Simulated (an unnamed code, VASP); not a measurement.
# TaC in two plane-wave programs

Wanted: the spread between two codes on one cell, functional and k mesh. The cell is taken from a series of runs on this material, whose earlier steps may have relaxed, scaled, displaced or heated it; both programs get it as it stands.

Method: plane waves, with VASP 6.6.1 beside it; LDA, in the unnamed code.

**1. The structure**

It takes space group R-3m (No. 166, trigonal). Conventional cell: a = 3.059 Å, b = 3.059 Å, c = 7.756 Å, α = 90.00°, β = 90.00°, γ = 120.00°. Nearest to C lie 6 Ta at 2.19 Å. Nearest to Ta lie 6 C at 2.19 Å. Farther neighbours are not listed.

As a file:

```xyz
2
Lattice="0.0508 2.2136 2.2136 2.2136 0.0508 2.2136 2.2136 2.2136 0.0508" Properties=species:S:1:pos:R:3 pbc="T T T"
C     2.2390    2.2390    2.2390
Ta    4.4780    4.4780    4.4780
```

**2. VASP: zone-centre phonons, LDA**

Second derivatives magnify differences that forces hide, and they need a tight electronic threshold.

Lines of VASP's logs that name or quote its potential files are left out.

The input, INCAR:

```
SYSTEM = TaC
PREC = Accurate
ENCUT = 600
EDIFF = 1E-08
NELM = 120
ISMEAR = 1
SIGMA = 0.2
LREAL = .FALSE.
ALGO = Normal
GGA = PW92
NBANDS = 13
LASPH = .TRUE.
LORBIT = 11
LWAVE = .FALSE.
LCHARG = .FALSE.
ISIF = 2
IBRION = 8
GGA_COMPAT = .FALSE.
KPAR = 2
```

The input, POSCAR:

```
TaC
1.0
    0.0508385348      2.2135852253      2.2135852253
    2.2135852253      0.0508385348      2.2135852253
    2.2135852253      2.2135852253      0.0508385348
C Ta
1 1
Direct
    0.5000000000      0.5000000000      0.5000000000
    1.0000000000      1.0000000000      1.0000000000
```

The input, KPOINTS:

```
Automatic mesh
0
Gamma
16 16 16
0 0 0
```

The projector-augmented-wave data sets are C and Ta_pv (LDA family, release 64).

Launch:

```sh
> mpirun -np 2 vasp_std
```

Numbers of over 12 decimals in the logs are rounded to 6 here.

Output:

```text
[banner, memory and clock lines left out]
running    2 mpi-ranks, on    1 nodes
 distrk:  each k-point on    1 cores,    2 groups
 distr:  one band on    1 cores,    1 groups

 POSCAR found type information on POSCAR C Ta
 POSCAR found :  2 types and       2 ions
|                                                                             |
|               ----> ADVICE to this user running VASP <----                  |
|                                                                             |
|     You enforced a specific xc type in the INCAR file but a different       |
|     [... a line on the potential file left out ...]
|     I HOPE YOU KNOW WHAT YOU ARE DOING!                                     |
|                                                                             |

 LDA part: xc-table for (Slater(with rela. corr.)+PW92), standard interpolation
 POSCAR, INCAR and KPOINTS ok, starting setup
 FFT: planning ... GRIDC
 FFT: planning ... GRID_SOFT
 FFT: planning ... GRID
 WAVECAR not read
 entering main loop
       N       E                     dE             d eps       ncg     rms          rms(c)
DAV:   1     0.863886728024E+02    0.86389E+02   -0.86371E+03 10850   0.127E+03
DAV:   2    -0.246469754740E+02   -0.11104E+03   -0.10580E+03 12895   0.319E+02
DAV:   3    -0.277244105581E+02   -0.30774E+01   -0.30357E+01 13450   0.471E+01
DAV:   4    -0.277478689850E+02   -0.23458E-01   -0.23441E-01 11942   0.434E+00
DAV:   5    -0.277480279947E+02   -0.15901E-03   -0.15900E-03 13317   0.333E-01    0.269E+01
DAV:   6    -0.243287059264E+02    0.34193E+01   -0.90846E+00 12611   0.273E+01    0.101E+01
DAV:   7    -0.242879011716E+02    0.40805E-01   -0.44794E-01 12692   0.528E+00    0.642E+00
DAV:   8    -0.242564415356E+02    0.31460E-01   -0.96256E-02 12822   0.218E+00    0.107E+00
DAV:   9    -0.242514745420E+02    0.49670E-02   -0.12652E-02 12587   0.703E-01    0.111E-01
DAV:  10    -0.242514583453E+02    0.16197E-04   -0.64061E-04 13096   0.308E-01    0.414E-02
DAV:  11    -0.242514159436E+02    0.42402E-04   -0.76591E-05 13007   0.762E-02    0.816E-03
DAV:  12    -0.242514162630E+02   -0.31949E-06   -0.93057E-06 12982   0.265E-02    0.518E-03
DAV:  13    -0.242514161178E+02    0.14520E-06   -0.17464E-07 13479   0.378E-03    0.352E-03
DAV:  14    -0.242514160721E+02    0.45741E-07   -0.12090E-07 13037   0.247E-03    0.281E-04
DAV:  15    -0.242514160724E+02   -0.30286E-09   -0.29914E-09  6761   0.490E-04
   1 F= -.24251416E+02 E0= -.24251916E+02  d E =0.150091E-02
 Linear response reoptimize wavefunctions to high precision
DAV:   1    -0.242514160724E+02   -0.28194E-10   -0.33605E-10  7896   0.150E-04
 Linear response DOF=           2
 Linear response progress:
  Degree of freedom:   1/  2
       N       E                     dE             d eps       ncg     rms          rms(c)
RMM:   1    -0.125825191292E+00   -0.12583E+00    0.23487E-02 63151   0.222E+00
RMM:   2    -0.120502900056E+00    0.53223E-02   -0.35594E-03 49428   0.418E-01    0.166E-01
RMM:   3    -0.120750210085E+00   -0.24731E-03   -0.99558E-04 43791   0.197E-01    0.770E-02
RMM:   4    -0.121659068546E+00   -0.90886E-03   -0.52696E-04 46036   0.138E-01    0.164E-02
RMM:   5    -0.121689113277E+00   -0.30045E-04   -0.20954E-05 51557   0.351E-02    0.372E-03
RMM:   6    -0.121703170819E+00   -0.14058E-04   -0.17019E-06 53331   0.797E-03    0.130E-03
RMM:   7    -0.121693444331E+00    0.97265E-05   -0.18599E-07 53673   0.229E-03    0.233E-04
RMM:   8    -0.121695819973E+00   -0.23756E-05   -0.37472E-08 55027   0.786E-04    0.111E-04
RMM:   9    -0.121694708919E+00    0.11111E-05   -0.19522E-08 53802   0.291E-04    0.145E-05
RMM:  10    -0.121694610474E+00    0.98445E-07   -0.29091E-08 59807   0.101E-04    0.689E-06
RMM:  11    -0.121694675472E+00   -0.64998E-07   -0.70388E-09 56253   0.392E-05    0.200E-06
RMM:  12    -0.121694695875E+00   -0.20403E-07    0.93599E-10 56192   0.209E-05    0.775E-07
RMM:  13    -0.121694690466E+00    0.54093E-08   -0.23994E-09 44001   0.136E-05    0.472E-07
 first order change of Fermi-energy  -0.11405E-05
 force on displaced ion       1 direction 1 : -15.030   0.126   0.126
 Linear response progress:
  Degree of freedom:   2/  2
       N       E                     dE             d eps       ncg     rms          rms(c)
RMM:   1    -0.138125171187E+00   -0.13813E+00    0.10823E+01 29235   0.259E+01
RMM:   2    -0.167669685481E+00   -0.29545E-01   -0.28763E-02 45775   0.159E+00    0.121E-01
RMM:   3    -0.166692165567E+00    0.97752E-03   -0.14262E-03 53172   0.260E-01    0.593E-02
RMM:   4    -0.165993996843E+00    0.69817E-03   -0.23454E-04 57485   0.111E-01    0.211E-02
RMM:   5    -0.165789297057E+00    0.20470E-03   -0.24525E-05 58108   0.282E-02    0.403E-03
RMM:   6    -0.165783052841E+00    0.62442E-05   -0.37562E-06 57298   0.948E-03    0.104E-03
RMM:   7    -0.165779799284E+00    0.32536E-05   -0.20522E-06 60106   0.320E-03    0.377E-04
RMM:   8    -0.165781077619E+00   -0.12783E-05   -0.14341E-06 59990   0.137E-03    0.119E-04
RMM:   9    -0.165782186886E+00   -0.11093E-05   -0.10285E-06 58081   0.638E-04    0.484E-05
RMM:  10    -0.165782675067E+00   -0.48818E-06   -0.53724E-07 57731   0.353E-04    0.200E-05
RMM:  11    -0.165782890853E+00   -0.21579E-06   -0.28989E-07 60019   0.196E-04    0.585E-06
RMM:  12    -0.165782911774E+00   -0.20921E-07   -0.15657E-07 60442   0.110E-04    0.181E-06
RMM:  13    -0.165782896759E+00    0.15015E-07   -0.93609E-08 59701   0.676E-05    0.390E-06
RMM:  14    -0.165782906074E+00   -0.93146E-08   -0.48160E-08 50316   0.445E-05    0.390E-06
 first order change of Fermi-energy   0.26009E-03
 force on displaced ion       2 direction 1 : -15.037   0.127   0.127
 Linear response finished
```

Parts of OUTCAR (step 2):

```text
ion  position               nearest neighbor table
   1  0.500  0.500  0.500-   2 2.19   2 2.19   2 2.19   2 2.19   2 2.19   2 2.19
   2  0.000  0.000  0.000-   1 2.19   1 2.19   1 2.19   1 2.19   1 2.19   1 2.19

  LATTYP: Found a trigonal (rhomboedric) cell.
 ALAT       =     3.1308950247
 COS(alpha) =     0.5228287169

 Subroutine GETGRP returns: Found 12 space group operations
 (whereof 12 operations were pure point group operations)

The static configuration has the point symmetry D_3d.

 Found    417 irreducible k-points:

   k-points           NKPTS =    417   k-points in BZ     NKDIM =    417   number of bands    NBANDS=     13

   dimension x,y,z NGX =    28 NGY =   28 NGZ =   28
   dimension x,y,z NGXF=    56 NGYF=   56 NGZF=   56

   ENCUT  =  600.0 eV  44.10 Ry    6.64 a.u.   6.25  6.25  6.25*2*pi/ulx,y,z

   NELECT =      15.0000    total number of electrons

 k-points in reciprocal lattice and weights: Automatic mesh
   0.00000000  0.00000000  0.00000000       0.000
   0.06250000  0.00000000 -0.00000000       0.001
   0.12500000  0.00000000 -0.00000000       0.001
   0.18750000  0.00000000  0.00000000       0.001
   0.25000000  0.00000000 -0.00000000       0.001
   0.31250000  0.00000000  0.00000000       0.001
   0.37500000  0.00000000  0.00000000       0.001
   0.43750000  0.00000000  0.00000000       0.001
   0.50000000  0.00000000 -0.00000000       0.001
[...]
-0.43750000  0.50000000  0.43750000       0.001
   0.50000000  0.50000000  0.50000000       0.000

 average (electrostatic) potential at core
       1 -50.3324       2 -34.8885

  Total        1.4949028      1.4949028      1.4949028     -0.6494403     -0.6494403     -0.6494403
  in kB      114.3476572    114.3476572    114.3476572    -49.6767912    -49.6767912    -49.6767912
  external PRESSURE =     114.3476572 kB  Pullay stress =       0.0000000 kB

  energy-cutoff  :      600.00
  volume of cell :       20.95
      direct lattice vectors                 reciprocal lattice vectors
     0.050838535  2.213585225  2.213585225    -0.233812156  0.228562844  0.228562844
     2.213585225  0.050838535  2.213585225     0.228562844 -0.233812156  0.228562844
     2.213585225  2.213585225  0.050838535     0.228562844  0.228562844 -0.233812156

 POSITION                                       TOTAL-FORCE (eV/Angst)
 -----------------------------------------------------------------------------------
      2.23900      2.23900      2.23900         0.000000     -0.000000     -0.000000
      0.00000      0.00000      0.00000        -0.000000      0.000000      0.000000
 -----------------------------------------------------------------------------------
    total drift:                                0.000000      0.000000      0.000000

 Eigenvectors and eigenvalues of the dynamical matrix
 ----------------------------------------------------

   1 f  =   18.135355 THz   113.947797 2PiTHz  604.930332 cm-1    75.001768 meV
             X         Y         Z           dx          dy          dz
      2.239004  2.239004  2.239004    -0.345423   -0.443223    0.788646
      0.000000  0.000000  0.000000     0.089015    0.114219   -0.203234

   2 f  =   18.135355 THz   113.947797 2PiTHz  604.930332 cm-1    75.001768 meV
             X         Y         Z           dx          dy          dz
      2.239004  2.239004  2.239004    -0.711220    0.654755    0.056465
      0.000000  0.000000  0.000000     0.183281   -0.168730   -0.014551

   3 f  =   17.907194 THz   112.514218 2PiTHz  597.319695 cm-1    74.058170 meV
             X         Y         Z           dx          dy          dz
      2.239004  2.239004  2.239004    -0.559087   -0.559087   -0.559087
      0.000000  0.000000  0.000000     0.144065    0.144065    0.144065

   4 f/i=    0.000671 THz     0.004214 2PiTHz    0.022372 cm-1     0.002774 meV
             X         Y         Z           dx          dy          dz
      2.239004  2.239004  2.239004    -0.144065   -0.144065   -0.144065
      0.000000  0.000000  0.000000    -0.559087   -0.559087   -0.559087

   5 f/i=    0.001027 THz     0.006453 2PiTHz    0.034256 cm-1     0.004247 meV
             X         Y         Z           dx          dy          dz
      2.239004  2.239004  2.239004    -0.203055    0.116138    0.086917
      0.000000  0.000000  0.000000    -0.787950    0.450669    0.337281

   6 f/i=    0.001027 THz     0.006453 2PiTHz    0.034256 cm-1     0.004247 meV
             X         Y         Z           dx          dy          dz
      2.239004  2.239004  2.239004     0.016870    0.167415   -0.184286
      0.000000  0.000000  0.000000     0.065465    0.649652   -0.715117

 ELASTIC MODULI CONTR FROM IONIC RELAXATION (kBar)
 Direction    XX          YY          ZZ          XY          YZ          ZX
 --------------------------------------------------------------------------------
 XX           0.0000      0.0000      0.0000      0.0000      0.0000      0.0000
 YY           0.0000      0.0000      0.0000      0.0000      0.0000      0.0000
 ZZ           0.0000      0.0000      0.0000      0.0000      0.0000      0.0000
 XY           0.0000      0.0000      0.0000      0.0000      0.0000      0.0000
 YZ           0.0000      0.0000      0.0000      0.0000      0.0000      0.0000
 ZX           0.0000      0.0000      0.0000      0.0000      0.0000      0.0000
 --------------------------------------------------------------------------------
```

**3. The unnamed code: zone-centre phonons, LDA**

The unnamed code runs on its PAW soft_1 files.

The same cell, functional (in two slightly different forms), mesh and smearing now go to the unnamed code, which takes its cutoff from its data sets.

The input, input.yaml:

```yaml
crystal:
  lattice:
    - [0.0508385348, 2.2135852253, 2.2135852253]
    - [2.2135852253, 0.0508385348, 2.2135852253]
    - [2.2135852253, 2.2135852253, 0.0508385348]
  atoms:
    - { symbol: C, position: [0.5, 0.5, 0.5] }
    - { symbol: Ta, position: [0.0, 0.0, 0.0] }
kpoints:
  mp_grid: { grid: [16, 16, 16] }
hamiltonian:
  xc: lda
  pseudopotentials: { kind: paw, paw: { folder: soft_1 }, xc_functional: pbe }
scf:
  occupations: { method: methfessel_paxton, width: 0.2 }
output:
  eigenvalues: true
phonons:
  method: dfpt
```

Launch:

```sh
> dft run input.yaml --threads 4 --pin off --max-ram 10240MiB --backend cpu --events-out ev --progress --plain --runs-dir out
```

Output:

```text
Engine: dft, x86_64-unknown-linux-gnu
Pseudopotentials: kind: paw
Pseudopotential: C, paw, valence charge 4, recommended cutoff 420 eV (normal), soft_1/C.paw
Pseudopotential: Ta, paw, valence charge 13, recommended cutoff 420 eV (normal), soft_1/Ta.paw
Functional definition: SPW92
  exchange = slater_x
  correlation = pw_c
Crystal: 2 atoms, lattice volume = 20.946 Å³
Basis set: ecut = 420 eV, 411 PW (Γ), exchange–correlation on 48×48×48 points (8 copies of the dense FFT grid, shifted against one another)
Bands: 13, of which v1, the nominal top of the filled ones, is band 9 counted from 1 (8 counted from 0)
Symmetry: 12 space group operations
k-points: 1098 of 4096 (irreducible under 2 space group operations, time reversal used)
Non-local potential: C, projectors of the file, l = 0: 2, l = 1: 2, l = 2: 1
Non-local potential: Ta, projectors of the file, l = 0: 3, l = 1: 2, l = 2: 2, l = 3: 1
PAW form: soft (Blöchl's): semilocal exchange-correlation on the pseudo side does not see the compensation charge
PAW frozen core: C, regenerated for the run's functional, and the local potential with it (the file was generated under x = pbe(κ = 0.804, μ = 0.219515), c = pbe(β = 0.066725))
PAW frozen core: Ta, regenerated for the run's functional, and the local potential with it (the file was generated under x = pbe(κ = 0.804, μ = 0.219515), c = pbe(β = 0.066725))
PAW one-centre angular grid: C, 110 points (default); XC on 64 Gauss nodes
PAW one-centre angular grid: Ta, 590 points (default); XC on 64 Gauss nodes
Initial density: superposition of atomic densities (chi_scale 0.1, normalization cell, long waves kept (reshape's long-wave potential 0.00 eV rms))
Initial wavefunctions: pseudopotential atomic-orbital guess
Functional: x = slater, c = lda
SCF iter   1: F=—  HF=-9928.634255 eV  |F-HF|=—  |Δ(HF+E_count)|=         —  Δρ=1.13e-1  dr2=3.59e0  ethr=3.10e-3  ⟨swp⟩=5.0  Hψ=154011  notcnv=0  defer=3
automatic band count: the SCF goes on with 17 bands, as 13 were too few: they end inside the smearing window of the response
preconditioner: auto → none  [metal: Δε(μ)=0.048 eV  Ē_g=15.827 eV  σ=0.200 eV  W_gap=0.20  n_scr=8 (ndim 8)  ℏωp=24.3 eV  f_vac=0.000  D(μ)=0.60/eV (n_scr^D=0)  sad-step TF]
SCF iter   2: F=—  HF=-9928.221327 eV  |F-HF|=—  |Δ(HF+E_count)|=   4.13e-1  S|Δr|=    0.00e0  Δρ=8.31e-2  dr2=1.98e0  ethr=3.10e-3  ⟨swp⟩=1.8  Hψ=29116  notcnv=0  defer=1189
SCF iter   3: F=—  HF=-9927.716423 eV  |F-HF|=—  |Δ(HF+E_count)|=   5.05e-1  S|Δr|=    0.00e0  Δρ=1.76e-2  dr2=8.35e-2  ethr=3.10e-3  ⟨swp⟩=2.1  Hψ=26196  notcnv=0  defer=1189
SCF iter   4: F=—  HF=-9927.694627 eV  |F-HF|=—  |Δ(HF+E_count)|=   2.18e-2  S|Δr|=    0.00e0  Δρ=8.75e-4  dr2=7.41e-5  ethr=4.91e-4  ⟨swp⟩=1.1  Hψ=26935  notcnv=0  defer=2875
SCF iter   5: F=—  HF=-9927.694700 eV  |F-HF|=—  |Δ(HF+E_count)|=   7.36e-5  S|Δr|=    0.00e0  Δρ=1.18e-4  dr2=1.29e-6  ethr=4.36e-7  ⟨swp⟩=2.2  Hψ=21603  notcnv=0  defer=2914
SCF iter   6: F=—  HF=-9927.694700 eV  |F-HF|=—  |Δ(HF+E_count)|=   1.32e-7  S|Δr|=    0.00e0  Δρ=1.80e-5  dr2=3.98e-8  ethr=7.56e-9  ⟨swp⟩=2.5  Hψ=23849  notcnv=0  defer=3018
SCF iter   7: F=—  HF=-9927.694700 eV  |F-HF|=—  |Δ(HF+E_count)|=   6.08e-9  S|Δr|=    0.00e0  Δρ=2.94e-6  dr2=1.12e-9  ethr=2.34e-10  ⟨swp⟩=2.1  Hψ=21630  notcnv=0  defer=3018
SCF iter   8: F=-9927.694700 eV  HF=-9927.694700 eV  |F-HF|=1.82e-12  |Δ(HF+E_count)|=  1.00e-10  S|Δr|=    0.00e0  Δρ=3.39e-7  dr2=6.44e-12  ethr=1.00e-12  ⟨swp⟩=9.8  Hψ=99227  notcnv=0
SCF 1 converged in 8 iterations: F = -9927.694700 eV  dr2 = 6.44e-12
  greatest PAW one-centre occupation: 0.999 electrons in one spin orbital (limit 2), on the Ta atom at site 1 (counted from 0), in its partial waves of l = 0
DFPT response loops at Γ: preconditioner auto → Kerker (q_TF=auto, 2.635 Å⁻¹) (partly filled bands, converged f_vac=0.000); β = 1.00, the filter's whole step (`scf.mixing.beta` (0.50) is not read by the response loops under this deck's `scf.mixing.preconditioner`; to damp them name `kerker` or `kerker_dos`, under which they read `scf.mixing.beta`, and type it under 1.00, their step now; both keys bind the ground state too); Broyden in place of MSR1
SCF converged after 8 iterations
Stability not checked: this state was not tested for a lower state beside it, because cold or Methfessel-Paxton smearing, or corrected tetrahedra, fill the levels in a way that the test cannot read (fill_not_monotonic; see scf.lower_state_search)
Free energy (F): -9927.694700 eV
Harris-Foulkes:  -9927.694700 eV  (|F-HF|=1.82e-12)
Internal energy: -9927.696356 eV  (E = F + TS)
E sigma→0 (E₀):  -9927.695114 eV
Entropy (-TS):   0.001655 eV (0.828 meV/atom)
Fermi energy:    20.704676 eV
Step filling:    the computed levels leave a gap of 0.0136 eV = 0.1 smearing widths at the electron count; against every level under it full and every level over it empty, smearing changes F+E_penalty+E_count by +0.264 meV and its σ→0 estimate by -0.149 meV
--- Per-component energies (eV) ---
  E_band       = -51.695853
  E_kinetic    = 484.987533
  E_local      = -518.958607  (includes V_loc(G=0)·N_el)
  E_nonlocal   = 19.021611
  E_hartree    = 187.514251
  E_xc         = -367.995815
  E_vxc        = -295.393554  (∫ρ·V_xc dr)
  E_paw        = -8150.504957  (= ΣΔE_a)
  E_vpaw       = -116.381467  (= ΣTr[D̂ρ^β])
  E_aug_tail   = 0.000117  (compensation charges beyond the density's cutoff)
  E_ewald      = -1582.082318
  E_core_change = 0.321830  (= ΣΔE_core)
  E_smearing   = 0.001655  (= −TS)
  E_closure    = 0.000000  (closes the sum)
  Σ components = -9927.694700   (vs F -9927.694700, Δ=0.00e0)
--- Band table (eV; the first three rows and the last of 1098) ---
  k-point 0: bands = [... 5 lower, 18.9092, 19.4503, 19.4503, 20.0656, 20.3468, 20.3468, 21.4654, 21.4654, ... 4 higher]
  k-point 1: bands = [... 5 lower, 18.7047, 18.8427, 19.2361, 19.6750, 19.8810, 20.6743, 22.3316, 22.3834, ... 4 higher]
  k-point 2: bands = [... 5 lower, 17.7425, 17.9363, 18.3028, 19.7513, 20.0892, 21.0908, 23.7666, 23.8110, ... 4 higher]
  k-point 1097: bands = [... 5 lower, 11.6302, 15.2180, 15.2180, 23.4649, 23.4649, 24.4952, 26.5821, 31.0700, ... 4 higher]
--- Phonons (Γ-DFPT): 2 representative perturbations + reference, on 1098 of 4096 k-points (Σ response iterations 6) ---
  k mesh reduced under 2 symmetry operations, with k and −k counted as one. Each operation leaves every solved perturbation unchanged. A smaller set is not used because it would not reduce the number of displacements times k-points to solve
  ASR residual: 3.278e-5 → 0.000e0 eV/Å²; symmetrization residual: 6.564e-7 eV/Å²
  ASR residual per site (eV/Å²): 2.21e-5 3.28e-5
  Γ frequencies (cm⁻¹): 0.00 0.00 0.00 596.03 603.91 603.91
  non-analytic LO–TO correction: not included (Born effective charges unavailable; polar crystals: no LO–TO splitting at Γ)
```

The job ended after 29 s (4 threads of Intel Xeon at 2.70GHz, shared host; peak memory 1.2 GiB).

**4. Differences**

Known differences besides the potentials themselves: the data sets hold 17 valence electrons in the unnamed code (on its PAW soft_1 files) and 15 in VASP; the cutoff is 420 eV in the unnamed code and 600 eV in VASP; VASP's log shows a relativistic correction to its local exchange, the unnamed code's none. Total energies have different zeros and are not compared.

The two programs side by side:

```csv
quantity,unnamed code,VASP,difference
optical mode 1 (cm⁻¹),596.0,597.3,-0.22 %
optical mode 2 to 3 (cm⁻¹),603.9,604.9,-0.17 %
```

Modes are paired by rising frequency, not by their patterns, so a pair may set unlike modes beside each other; they are those without the splitting of longitudinal modes.

**5. Summary of results**

```yaml
r_m_s_difference_of_the_optical_zone_centre_modes_each_program_s_sorted_by_frequency_zone_centre_phonons_lda: 1.1 cm⁻¹
```

What this shows: The r.m.s. difference of the optical zone-centre modes, each program's sorted by frequency is 1.1 cm⁻¹ (zone-centre phonons, LDA). The data sets hold unlike numbers of valence electrons (17 in the unnamed code and 15 in VASP), so part of the differences may come from the potentials. How closely two codes agree says nothing of how well the functional describes the real material.

[Lines on the potential files, build, host, timing and source positions are cut from VASP's logs without a mark.]

[Logs are printed without paths, hosts, clocks, repeated set-up lines and the standing remarks that a program may print on its own settings, such as how far it seeks lower states.]

[Hosts, paths, dates, database ids (printed as entryN), source tags and the programs' standing remarks are cut or masked in the printed files.]

[VASP runs that did not converge can be left out without a line of their own.]
